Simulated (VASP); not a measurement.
A run of VASP 6.6.1:

INCAR

```
ALGO = Normal
EDIFF = 1E-6
ENCUT = 520
GGA = PE
ISIF = 2
ISMEAR = 1
LASPH = T
LCHARG = F
LREAL = F
LWAVE = F
NBANDS = 18
NELM = 60
PREC = Accurate
SIGMA = 0.1
```

The input KPOINTS:

```
k-points
0
Gamma
  6 6 6
```

Contents of POSCAR:

```
YHg
1.0
    3.6800000000      0.0000000000      0.0000000000
    0.0000000000      3.6800000000      0.0000000000
    0.0000000000      0.0000000000      3.6800000000
Y Hg
1 1
Direct
    0.5000000000      0.5000000000      0.5000000000
    0.0000000000      0.0000000000      0.0000000000
```

Potentials or basis: VASP PAW PBE potentials, release 64 (Y_sv, Hg).

Run with:

```console
$ cat potpaw_PBE.64/Y_sv/POTCAR potpaw_PBE.64/Hg/POTCAR > POTCAR
$ mpirun -np 1 vasp_std > vasp.out
```

Hardware: 1 thread of Intel(R) Xeon(R) Platinum 8488C (Sapphire Rapids) (shared host).

Task: Estimate the wall time of this run.

Result: It took 13 s on 1 thread of Intel(R) Xeon(R) Platinum 8488C (Sapphire Rapids), with other jobs on the host, peak memory 0.17 GiB. Counts: scf iterations 12, k points 20.
